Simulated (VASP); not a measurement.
# Shielding tensors and field gradients of GaPO4

Aim: NMR shielding tensors and field gradients of GaPO4. The cell has space group P3_121. The start is a cell from a database of measured crystal structures.

Program: VASP 6.6.1. Level of theory: LDA; plane waves and PAW (Ga_d, P, O), in the first sound run; inputs show where later runs differ. Results are calculated unless marked as measured.

**1. The structure**

Symmetry: P3_121, No. 152, trigonal system. The conventional cell has a = 4.899 Å, b = 4.899 Å, c = 11.034 Å, α = 90.00°, β = 90.00°, γ = 120.00°. Nearest to Ga lie 4 O at 1.81 to 1.82 Å. P has 4 O at 1.52 to 1.53 Å nearest. Nearest to O lie 1 P at 1.52 Å and 1 Ga at 1.82 Å. Nearest to O lie 1 P at 1.53 Å and 1 Ga at 1.81 Å. Farther neighbours and most contacts between anions are not listed.

**2. Ground state**

Linear response needs an insulator, so the gap is checked first.

INCAR

```
SYSTEM = GaPO4
PREC = Accurate
ENCUT = 520
EDIFF = 1E-07
NELM = 100
ISMEAR = 0
SIGMA = 0.01
LREAL = .FALSE.
ALGO = Normal
GGA = CA
NBANDS = 81
LORBIT = 11
LWAVE = .FALSE.
LCHARG = .FALSE.
KPAR = 4
NCORE = 2
```

POSCAR

```
GaPO4
1.0
    4.8990000000      0.0000000000      0.0000000000
   -2.4495000000      4.2426584531      0.0000000000
    0.0000000000      0.0000000000     11.0340000000
Ga P O
3 3 12
Direct
    0.5435000000      0.5435000000      0.0000000000
    0.0000000000      0.4565000000      0.6666666667
    0.4565000000      0.0000000000      0.3333333333
    0.5442000000      0.5442000000      0.5000000000
    0.0000000000      0.4558000000      0.1666666667
    0.4558000000      0.0000000000      0.8333333333
    0.5913000000      0.8627000000      0.4610333333
    0.1373000000      0.7286000000      0.7943666667
    0.2714000000      0.4087000000      0.1277000000
    0.8627000000      0.5913000000      0.5389666667
    0.7286000000      0.1373000000      0.2056333333
    0.4087000000      0.2714000000      0.8723000000
    0.5931000000      0.9100000000      0.9405333333
    0.0900000000      0.6831000000      0.2738666667
    0.3169000000      0.4069000000      0.6072000000
    0.9100000000      0.5931000000      0.0594666667
    0.6831000000      0.0900000000      0.7261333333
    0.4069000000      0.3169000000      0.3928000000
```

KPOINTS

```
Automatic mesh
0
Gamma
5 5 2
0 0 0
```

Potentials, in the order of the species: Ga_d, P and O (PBE family, release 64).

Started as:

```
$ mpirun -np 8 vasp_std
```

The runs that follow: shielding tensors. Settings of the main run: PAW datasets (Ga_d, P, O), PAW release LDA 64, 4×4×2 k-mesh, ENCUT 520 eV, ISMEAR 0, SIGMA 0.01 eV.

What does the calculation give for the Ga, isotropic shielding; P, isotropic shielding; and O, isotropic shielding?

At LDA the isotropic shieldings are Ga 1551.6 ppm; P 297.1 ppm; O 183, 183.1 ppm. The widest tensor is that of O7, with a span (largest less smallest principal value) of 78.6 ppm. The largest field gradient is Vzz = 109 V/Å² at O13.

| Quantity | Value |
| --- | --- |
| Ga, isotropic shielding | 1551.6 ppm |
| P, isotropic shielding | 297.1 ppm |
| O, isotropic shielding | 183, 183.1 ppm |

Shifts were not obtained, since a shift is the shielding of a reference compound, computed alike, less these values; differences between sites of one element need no reference, and the more shielded site has the lower shift. The G = 0 term is the part set by the sample's shape, taken here for a sphere. No finer mesh was run. The cell has space group P3_121. The atoms weren't relaxed and carry forces of up to 0.43 eV/Å at LDA in the first shielding run, so the numbers belong to the given coordinates, and a relaxation would change them.

What the underlying runs cost (VASP, LDA, GaPO4, 18 atoms, cutoff 520 eV), all on 8 MPI ranks of AMD EPYC 9R45 (Zen 5), shared host:

| run | k-mesh | wall time |
| --- | --- | --- |
| SCF | 5×5×2 | 29 s |
| NMR shieldings and field gradients | 4×4×2 | 24 min |

[Lines on the potential files, build, host, timing and source positions are cut from VASP's logs without a mark.]

[Logs are printed without paths, hosts, clocks, repeated set-up lines and the standing remarks that a program may print on its own settings, such as how far it seeks lower states.]

[Hosts, paths, dates, database ids (printed as entryN), source tags and the programs' standing remarks are cut or masked in the printed files.]
